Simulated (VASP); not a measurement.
# Ce (P6_3/mmc) in VASP: a series of runs

Runs on Ce. Level: LDA. Tasks: single point, relaxation of cell and atoms.

Everything below comes from runs of VASP 6.6.1. Logs are shortened: lines on timing, memory, paths and dates and some standing lists are left out, and cuts for length are marked.

## Step 1: The cell of the first run

Symmetry: P6_3/mmc, No. 194, hexagonal system. The conventional cell has a = 3.024 Å, b = 3.024 Å, c = 5.697 Å, α = 90.00°, β = 90.00°, γ = 120.00°. Ce (site symmetry -6m2) has 12 Ce at 3.02 to 3.34 Å within 4.0 Å.

This isn't the form of Ce at room conditions, which is fcc.

## Step 2: Single point, LDA

File INCAR:

```
PREC = Accurate
ENCUT = 520
EDIFF = 1E-6
ISMEAR = 0
SIGMA = 0.1
LREAL = F
LASPH = T
NELM = 100
ALGO = Normal
ISIF = 2
LWAVE = F
LCHARG = F
GGA = CA
NBANDS = 19
```

File KPOINTS:

```
Automatic mesh
0
Gamma
  15 15 8
```

File POSCAR:

```
Ce
1.0
    3.0241187959      0.0000000000      0.0000000000
   -1.5120593980      2.6189637013      0.0000000000
    0.0000000000      0.0000000000      5.6970915875
Ce
2
Direct
    0.3333333333      0.6666666667      0.2500000000
    0.6666666667      0.3333333333      0.7500000000
```

Potentials or basis: VASP PAW LDA potentials, release 64 (Ce).

Command:

```
$ cat potpaw_LDA.64/Ce/POTCAR > POTCAR
$ mpirun -np 1 vasp_std > vasp.out
```

OUTCAR:

```text
PREC = Accurate
   ENCUT = 520
   EDIFF = 1E-6
   ISMEAR = 0
   LREAL = F
   LASPH = T
   NELM = 100
   ISIF = 2
   GGA = CA

 ion  position               nearest neighbor table
   1  0.333  0.667  0.250-
   2  0.667  0.333  0.750-

  LATTYP: Found a hexagonal cell.
 ALAT       =     3.0241187959
 C/A-ratio  =     1.8838848511

  Lattice vectors:

 A1 = (   3.0241187959,   0.0000000000,   0.0000000000)
 A2 = (  -1.5120593980,   2.6189637013,   0.0000000000)
 A3 = (   0.0000000000,   0.0000000000,   5.6970915875)

Analysis of symmetry for initial positions (statically):
=====================================================================
 Subroutine PRICEL returns:
 Original cell was already a primitive cell.

 Routine SETGRP: Setting up the symmetry group for a
 hexagonal supercell.

 Subroutine GETGRP returns: Found 24 space group operations
 (whereof 12 operations were pure point group operations)
 out of a pool of 24 trial point group operations.

The static configuration has the point symmetry D_3d.
 The point group associated with its full space group is D_6h.

Analysis of symmetry for dynamics (positions and initial velocities):
=====================================================================
 Subroutine PRICEL returns:
 Original cell was already a primitive cell.

 Routine SETGRP: Setting up the symmetry group for a
 hexagonal supercell.

 Subroutine GETGRP returns: Found 24 space group operations
 (whereof 12 operations were pure point group operations)
 out of a pool of 24 trial point group operations.

The dynamic configuration has the point symmetry D_3d.
 The point group associated with its full space group is D_6h.

 Subroutine INISYM returns: Found 24 space group operations
 (whereof 12 operations are pure point group operations),
 and found     1 'primitive' translations

----------------------------------------------------------------------------------------

                                     Primitive cell

  volume of cell :      45.1213

  direct lattice vectors                    reciprocal lattice vectors
     3.024118796  0.000000000  0.000000000     0.330674840  0.190915208  0.000000000
    -1.512059398  2.618963701  0.000000000     0.000000000  0.381830416  0.000000000
     0.000000000  0.000000000  5.697091588     0.000000000  0.000000000  0.175528159

  length of vectors
[... 79 lines left out ...]
   LASPH  =      T    aspherical Exc in radial PAW
   ENCUT  =  520.0 eV  38.22 Ry    6.18 a.u.   5.62  5.62 10.59*2*pi/ulx,y,z
   NELM   =    100;   NELMIN=  2; NELMDL= -5     # of ELM steps
   EDIFF  = 0.1E-05   stopping-criterion for ELM
   LREAL  =      F    real-space projection
   EDIFFG = 0.1E-04   stopping-criterion for IOM
   NSW    =      0    number of steps for IOM
   IBRION =     -1    ionic relax: 0-MD 1-quasi-New 2-CG
   NFREE  =      0    steps in history (QN), initial steepest desc. (CG)
   ISIF   =      2    stress and relaxation
   ISYM   =      2    0-nonsym 1-usesym 2-fastsym
   POTIM  = 0.5000    time-step for ionic-motion
   TEBEG  =    0.0;   TEEND  =   0.0 temperature during run
   PSTRESS=    0.0 pullay stress
   NELECT =      24.0000    total number of electrons
   NUPDOWN=      -1.0000    fix difference up-down
   EMIN   =  10.00;   EMAX   =-10.00  energy-range for DOS
   EFERMI =   0.00;   METHOD = LEGACY
   ISMEAR =     0;   SIGMA  =   0.10  broadening in eV -4-tet -1-fermi 0-gaus
   EFERMI_NEDOS =   21; number of points for ismear=-14 and -15
   IALGO  =     38    algorithm
   IMIX   =      4    mixing-type and parameters
     AMIX     =   0.40;   BMIX     =  1.00
     AMIX_MAG =   1.60;   BMIX_MAG =  1.00
  volume/ion in A,a.u.               =      22.56       152.25
  Fermi-wavevector in a.u.,A,eV,Ry     =   1.326431  2.506592 23.938359  1.759420
  Thomas-Fermi vector in A             =   2.455818
   LORBIT       =      0    0 simple, 1 ext, 2 COOP (PROOUT), +10 PAW based schemes
   GGA     = CA    functional components
   LHFCALC =     F    Hartree Fock is set to
   AEXX    =    0.0000 exact exchange contribution
   IVDW    =     0    specifies the selected vdW correction
   LEPSILON=     F    determine dielectric tensor
   LRPA    =     F    only Hartree local field effects (RPA)
 non-spin polarized calculation
 Gauss-broadening in eV      SIGMA  =   0.10
  energy-cutoff  :      520.00
  volume of cell :       45.12
 maximum number of plane-waves:      1234
 NGX is ok and might be reduce to    24
   NGX = 11   NGY = 11   NGZ = 21

 number of electron      24.0000000 magnetization

 Free energy of the ion-electron system (eV)
  ---------------------------------------------------
  ext. energy  EPLUGINS =         0.00000000
  ---------------------------------------------------
  free energy    TOTEN  =       -13.67129520 eV

  energy without entropy =      -13.64679373  energy(sigma->0) =      -13.65904446

 E-fermi :  10.8748     XC(G=0): -12.2756

 val. band max:       10.8736216044   @ k =   0.3333   0.2000   0.1250
 cond. band min:      10.8748568135   @ k =   0.0667   0.0000   0.1250
 fundamental gap:      0.0012352091
 Fermi energy:        10.8748028330

 k-point     1 :       0.0000    0.0000    0.0000
  band No.  band energies     occupation
      1     -23.9703      2.00000
      2     -23.4348      2.00000
      3      -8.1564      2.00000
      4      -4.9126      2.00000
      5      -4.0485      2.00000
      6      -4.0485      2.00000
[... 505 lines left out ...]
      6      -6.0443      2.00000
[... 11 lines left out ...]
     18      11.8634      0.00000
     19      11.9341      0.00000

 [... further k-points ...]

------------------------ aborting loop because EDIFF is reached ----------------------------------------

  FORCE on cell =-STRESS in cart. coord.  units (eV):
  Direction    XX          YY          ZZ          XY          YZ          ZX
  --------------------------------------------------------------------------------------
  -------------------------------------------------------------------------------------
  Total       -0.1705086     -0.1705086     -0.1583823      0.0000000      0.0000000      0.0000000
  in kB       -6.0544576     -6.0544576     -5.6238768      0.0000000      0.0000000      0.0000000
  external PRESSURE =      -5.9109307 kB  Pullay stress =       0.0000000 kB

 VOLUME and BASIS-vectors are now :
 -----------------------------------------------------------------------------
  energy-cutoff  :      520.00
  volume of cell :       45.12
      direct lattice vectors                 reciprocal lattice vectors
     3.024118796  0.000000000  0.000000000     0.330674840  0.190915208  0.000000000
    -1.512059398  2.618963701  0.000000000     0.000000000  0.381830416  0.000000000
     0.000000000  0.000000000  5.697091588     0.000000000  0.000000000  0.175528159

 POSITION                                       TOTAL-FORCE (eV/Angst)
 -----------------------------------------------------------------------------------
     -0.00000      1.74598      1.42427        -0.000000     -0.000000      0.000000
      1.51206      0.87299      4.27282         0.000000      0.000000     -0.000000
 -----------------------------------------------------------------------------------
    total drift:                               -0.000000      0.000000     -0.000000

  FREE ENERGIE OF THE ION-ELECTRON SYSTEM (eV)
  ---------------------------------------------------
  free  energy   TOTEN  =       -13.6712951961 eV

  energy  without entropy=      -13.6467937258  energy(sigma->0) =      -13.65904446
```

OSZICAR:

```text
N       E                     dE             d eps       ncg     rms          rms(c)
DAV:   1     0.233830005204E+03    0.23383E+03   -0.99529E+03  5154   0.155E+03
DAV:   2     0.196386417747E+02   -0.21419E+03   -0.20830E+03  6826   0.285E+02
DAV:   3    -0.130493244087E+02   -0.32688E+02   -0.32006E+02  7336   0.115E+02
DAV:   4    -0.147678240118E+02   -0.17185E+01   -0.17017E+01  9356   0.294E+01
DAV:   5    -0.148741626855E+02   -0.10634E+00   -0.10616E+00  8268   0.659E+00    0.873E+02
DAV:   6    -0.142842810230E+02    0.58988E+00   -0.20178E+01  6947   0.249E+01    0.110E+02
DAV:   7    -0.149809873480E+02   -0.69671E+00   -0.29508E+01  7531   0.350E+01    0.528E+02
DAV:   8    -0.143933142935E+02    0.58767E+00   -0.14402E+00  9197   0.817E+00    0.349E+02
DAV:   9    -0.136579740408E+02    0.73534E+00   -0.58206E+00  6850   0.142E+01    0.908E+00
DAV:  10    -0.136796007757E+02   -0.21627E-01   -0.24541E-01  9493   0.296E+00    0.186E+01
DAV:  11    -0.136760933831E+02    0.35074E-02   -0.30345E-02  7621   0.118E+00    0.191E+01
DAV:  12    -0.136713212890E+02    0.47721E-02   -0.40701E-02  8533   0.130E+00    0.374E+00
DAV:  13    -0.136713475185E+02   -0.26229E-04   -0.14475E-03  8718   0.250E-01    0.901E-01
DAV:  14    -0.136713054627E+02    0.42056E-04   -0.19397E-04  8380   0.991E-02    0.141E-01
DAV:  15    -0.136712956178E+02    0.98449E-05   -0.27784E-05  9073   0.413E-02    0.633E-02
DAV:  16    -0.136712951961E+02    0.42172E-06   -0.18806E-06  5482   0.107E-02
   1 F= -.13671295E+02 E0= -.13659044E+02  d E =-.245015E-01
```

stdout:

```text
POSCAR found type information on POSCAR Ce
 POSCAR found :  1 types and       2 ions
 scaLAPACK will be used
 LDA part: xc-table for (Slater(with rela. corr.)+CA(PZ))
 , standard interpolation
 POSCAR, INCAR and KPOINTS ok, starting setup
 FFT: planning ... GRIDC
 FFT: planning ... GRID_SOFT
 FFT: planning ... GRID
 WAVECAR not read
 entering main loop
```

Wall time 91 s (1 thread of Intel Xeon Platinum 8559C (Emerald Rapids), shared host); peak memory 0.24 GiB.

Results:

```
Free energy            : -13.6713 eV
Pressure               : -0.6 GPa
Band gap on the k mesh : zero (bands 12 and 13 overlap by 0.65 eV)
```

Caveat: spin-orbit coupling is left out, which moves the levels of the heavy elements; semilocal functionals describe open f shells poorly, which spoils levels, moments and volumes.

## Step 3: Single point, LDA

File INCAR:

```
SYSTEM = Ce
  PREC = Accurate
  ENCUT = 520
  EDIFF = 1E-7
  ISMEAR = 1
  SIGMA = 0.2
  LREAL = .FALSE.
  LASPH = .TRUE.
  NELM = 100
  ALGO = Fast
  ISIF = 2
  LWAVE = .FALSE.
  LCHARG = .TRUE.
  LELF = .TRUE.
  LVHAR = .TRUE.
  NBANDS = 19
```

File KPOINTS:

```
regular mesh
0
G
  15 15 8
  0 0 0
```

File POSCAR:

```
Ce
1.0
    3.0197939662      0.0000000000      0.0000000000
   -1.5098969831      2.6152182890      0.0000000000
    0.0000000000      0.0000000000      5.7088670003
Ce
2
Direct
    0.3333333333      0.6666666667      0.2500000000
    0.6666666667      0.3333333333      0.7500000000
```

Potentials or basis: VASP PAW LDA potentials, release 64 (Ce).

Command:

```
$ cat potpaw_LDA.64/Ce/POTCAR > POTCAR
$ mpirun -np 1 vasp_std > vasp.out
```

OUTCAR:

```text
SYSTEM = Ce
   PREC = Accurate
   ENCUT = 520
   EDIFF = 1E-7
   ISMEAR = 1
   LREAL = .FALSE.
   LASPH = .TRUE.
   NELM = 100
   ISIF = 2

 ion  position               nearest neighbor table
   1  0.333  0.667  0.250-
   2  0.667  0.333  0.750-

  LATTYP: Found a hexagonal cell.
 ALAT       =     3.0197939662
 C/A-ratio  =     1.8904822859

  Lattice vectors:

 A1 = (   3.0197939662,   0.0000000000,   0.0000000000)
 A2 = (  -1.5098969831,   2.6152182890,   0.0000000000)
 A3 = (   0.0000000000,   0.0000000000,   5.7088670003)

Analysis of symmetry for initial positions (statically):
=====================================================================
 Subroutine PRICEL returns:
 Original cell was already a primitive cell.

 Routine SETGRP: Setting up the symmetry group for a
 hexagonal supercell.

 Subroutine GETGRP returns: Found 24 space group operations
 (whereof 12 operations were pure point group operations)
 out of a pool of 24 trial point group operations.

The static configuration has the point symmetry D_3d.
 The point group associated with its full space group is D_6h.

Analysis of symmetry for dynamics (positions and initial velocities):
=====================================================================
 Subroutine PRICEL returns:
 Original cell was already a primitive cell.

 Routine SETGRP: Setting up the symmetry group for a
 hexagonal supercell.

 Subroutine GETGRP returns: Found 24 space group operations
 (whereof 12 operations were pure point group operations)
 out of a pool of 24 trial point group operations.

The dynamic configuration has the point symmetry D_3d.
 The point group associated with its full space group is D_6h.

 Subroutine INISYM returns: Found 24 space group operations
 (whereof 12 operations are pure point group operations),
 and found     1 'primitive' translations

----------------------------------------------------------------------------------------
[... 111 lines left out ...]
   IMIX   =      4    mixing-type and parameters
     AMIX     =   0.40;   BMIX     =  1.00
     AMIX_MAG =   1.60;   BMIX_MAG =  1.00
  volume/ion in A,a.u.               =      22.54       152.13
  Fermi-wavevector in a.u.,A,eV,Ry     =   1.326784  2.507258 23.951090  1.760355
  Thomas-Fermi vector in A             =   2.456145
   LORBIT       =      0    0 simple, 1 ext, 2 COOP (PROOUT), +10 PAW based schemes
   GGA     = CA    functional components
   LHFCALC =     F    Hartree Fock is set to
   AEXX    =    0.0000 exact exchange contribution
   IVDW    =     0    specifies the selected vdW correction
   LEPSILON=     F    determine dielectric tensor
   LRPA    =     F    only Hartree local field effects (RPA)
 non-spin polarized calculation
 RMM-DIIS sequential band-by-band and
 Methfessel and Paxton  Order N= 1 SIGMA  =   0.20
  energy-cutoff  :      520.00
  volume of cell :       45.09
 maximum number of plane-waves:      1234
 NGX is ok and might be reduce to    24
   NGX = 11   NGY = 11   NGZ = 21

 number of electron      24.0000000 magnetization

 Free energy of the ion-electron system (eV)
  ---------------------------------------------------
  ext. energy  EPLUGINS =         0.00000000
  ---------------------------------------------------
  free energy    TOTEN  =       -13.65761973 eV

  energy without entropy =      -13.65973023  energy(sigma->0) =      -13.65832323

 E-fermi :  10.8776     XC(G=0): -12.2791

 val. band max:       10.8736830228   @ k =   0.2667   0.1333   0.0000
 cond. band min:      10.8786388751   @ k =   0.0667   0.0000   0.1250
 fundamental gap:      0.0049558523
 Fermi energy:        10.8776349148

 k-point     1 :       0.0000    0.0000    0.0000
  band No.  band energies     occupation
      1     -23.9722      2.00000
      2     -23.4435      2.00000
      3      -8.1478      2.00000
      4      -4.9252      2.00000
      5      -4.0223      2.00000
      6      -4.0223      2.00000
[... 505 lines left out ...]
      6      -6.0305      2.00000
[... 11 lines left out ...]
     18      11.8599     -0.00000
     19      11.9468     -0.00000

 [... further k-points ...]

------------------------ aborting loop because EDIFF is reached ----------------------------------------

  FORCE on cell =-STRESS in cart. coord.  units (eV):
  Direction    XX          YY          ZZ          XY          YZ          ZX
  --------------------------------------------------------------------------------------
  -------------------------------------------------------------------------------------
  Total       -0.1757534     -0.1757534     -0.1558489      0.0000000     -0.0000000      0.0000000
  in kB       -6.2456731     -6.2456731     -5.5383339      0.0000000     -0.0000000      0.0000000
  external PRESSURE =      -6.0098934 kB  Pullay stress =       0.0000000 kB

 VOLUME and BASIS-vectors are now :
 -----------------------------------------------------------------------------
  energy-cutoff  :      520.00
  volume of cell :       45.09
      direct lattice vectors                 reciprocal lattice vectors
     3.019793966  0.000000000  0.000000000     0.331148420  0.191188629  0.000000000
    -1.509896983  2.615218289  0.000000000     0.000000000  0.382377259  0.000000000
     0.000000000  0.000000000  5.708867000     0.000000000  0.000000000  0.175166106

 POSITION                                       TOTAL-FORCE (eV/Angst)
 -----------------------------------------------------------------------------------
     -0.00000      1.74348      1.42722         0.000000      0.000000      0.000000
      1.50990      0.87174      4.28165         0.000000     -0.000000      0.000000
 -----------------------------------------------------------------------------------
    total drift:                               -0.000000      0.000000     -0.000000

  FREE ENERGIE OF THE ION-ELECTRON SYSTEM (eV)
  ---------------------------------------------------
  free  energy   TOTEN  =       -13.6576197262 eV

  energy  without entropy=      -13.6597302264  energy(sigma->0) =      -13.65832323
```

OSZICAR:

```text
N       E                     dE             d eps       ncg     rms          rms(c)
DAV:   1     0.234531539505E+03    0.23453E+03   -0.10060E+04  5146   0.156E+03
DAV:   2     0.192592399415E+02   -0.21527E+03   -0.20945E+03  6874   0.285E+02
DAV:   3    -0.130618004349E+02   -0.32321E+02   -0.31629E+02  7326   0.116E+02
[... 36 lines left out ...]
RMM:  40    -0.136576190771E+02   -0.22000E-06   -0.21111E-06  6308   0.709E-03    0.158E-04
RMM:  41    -0.136576193382E+02   -0.26108E-06   -0.25228E-06  6157   0.654E-03    0.454E-04
RMM:  42    -0.136576194712E+02   -0.13298E-06   -0.12506E-06  5960   0.594E-03    0.605E-04
RMM:  43    -0.136576196512E+02   -0.18001E-06   -0.17296E-06  5816   0.552E-03    0.494E-04
RMM:  44    -0.136576197262E+02   -0.75045E-07   -0.68807E-07  5677   0.504E-03
   1 F= -.13657620E+02 E0= -.13658323E+02  d E =0.211050E-02
```

stdout:

```text
POSCAR found type information on POSCAR Ce
 POSCAR found :  1 types and       2 ions
 scaLAPACK will be used
 LDA part: xc-table for (Slater(with rela. corr.)+CA(PZ))
 , standard interpolation
[... 40 lines left out ...]
WARNING in EDDRMM: call to ZHEGV failed, returncode =   6  3     14
 num prob  num prob  num prob RMM:  41    -0.136576193382E+02   -0.26108E-06   -0.25228E-06  6157   0.654E-03    0.454E-04
 num prob WARNING in EDDRMM: call to ZHEGV failed, returncode =   8  4     14
 num prob  num prob  num prob RMM:  42    -0.136576194712E+02   -0.13298E-06   -0.12506E-06  5960   0.594E-03    0.605E-04
 num prob  num prob  num prob  num prob WARNING in EDDRMM: call to ZHEGV failed, returncode =   8  4     16
 num prob  num prob RMM:  43    -0.136576196512E+02   -0.18001E-06   -0.17296E-06  5816   0.552E-03    0.494E-04
 num prob  num prob RMM:  44    -0.136576197262E+02   -0.75045E-07   -0.68807E-07  5677   0.504E-03
```

Run time: 4.8 min. Hardware: 1 thread of Intel Xeon Platinum 8559C (Emerald Rapids), shared host; peak memory 0.25 GiB.

What came out:

```yaml
Free_energy: -13.6576 eV
Pressure: -0.6 GPa
Band_gap_on_the_k_mesh: zero (bands 12 and 13 overlap by 0.65 eV)
```

Caveat: spin-orbit coupling is left out, which moves the levels of the heavy elements; semilocal functionals describe open f shells poorly, which spoils levels, moments and volumes. Spin polarisation is off, so any magnetic state and its effect on volume and gap are missing.

(Continued in part 2 of 2.)
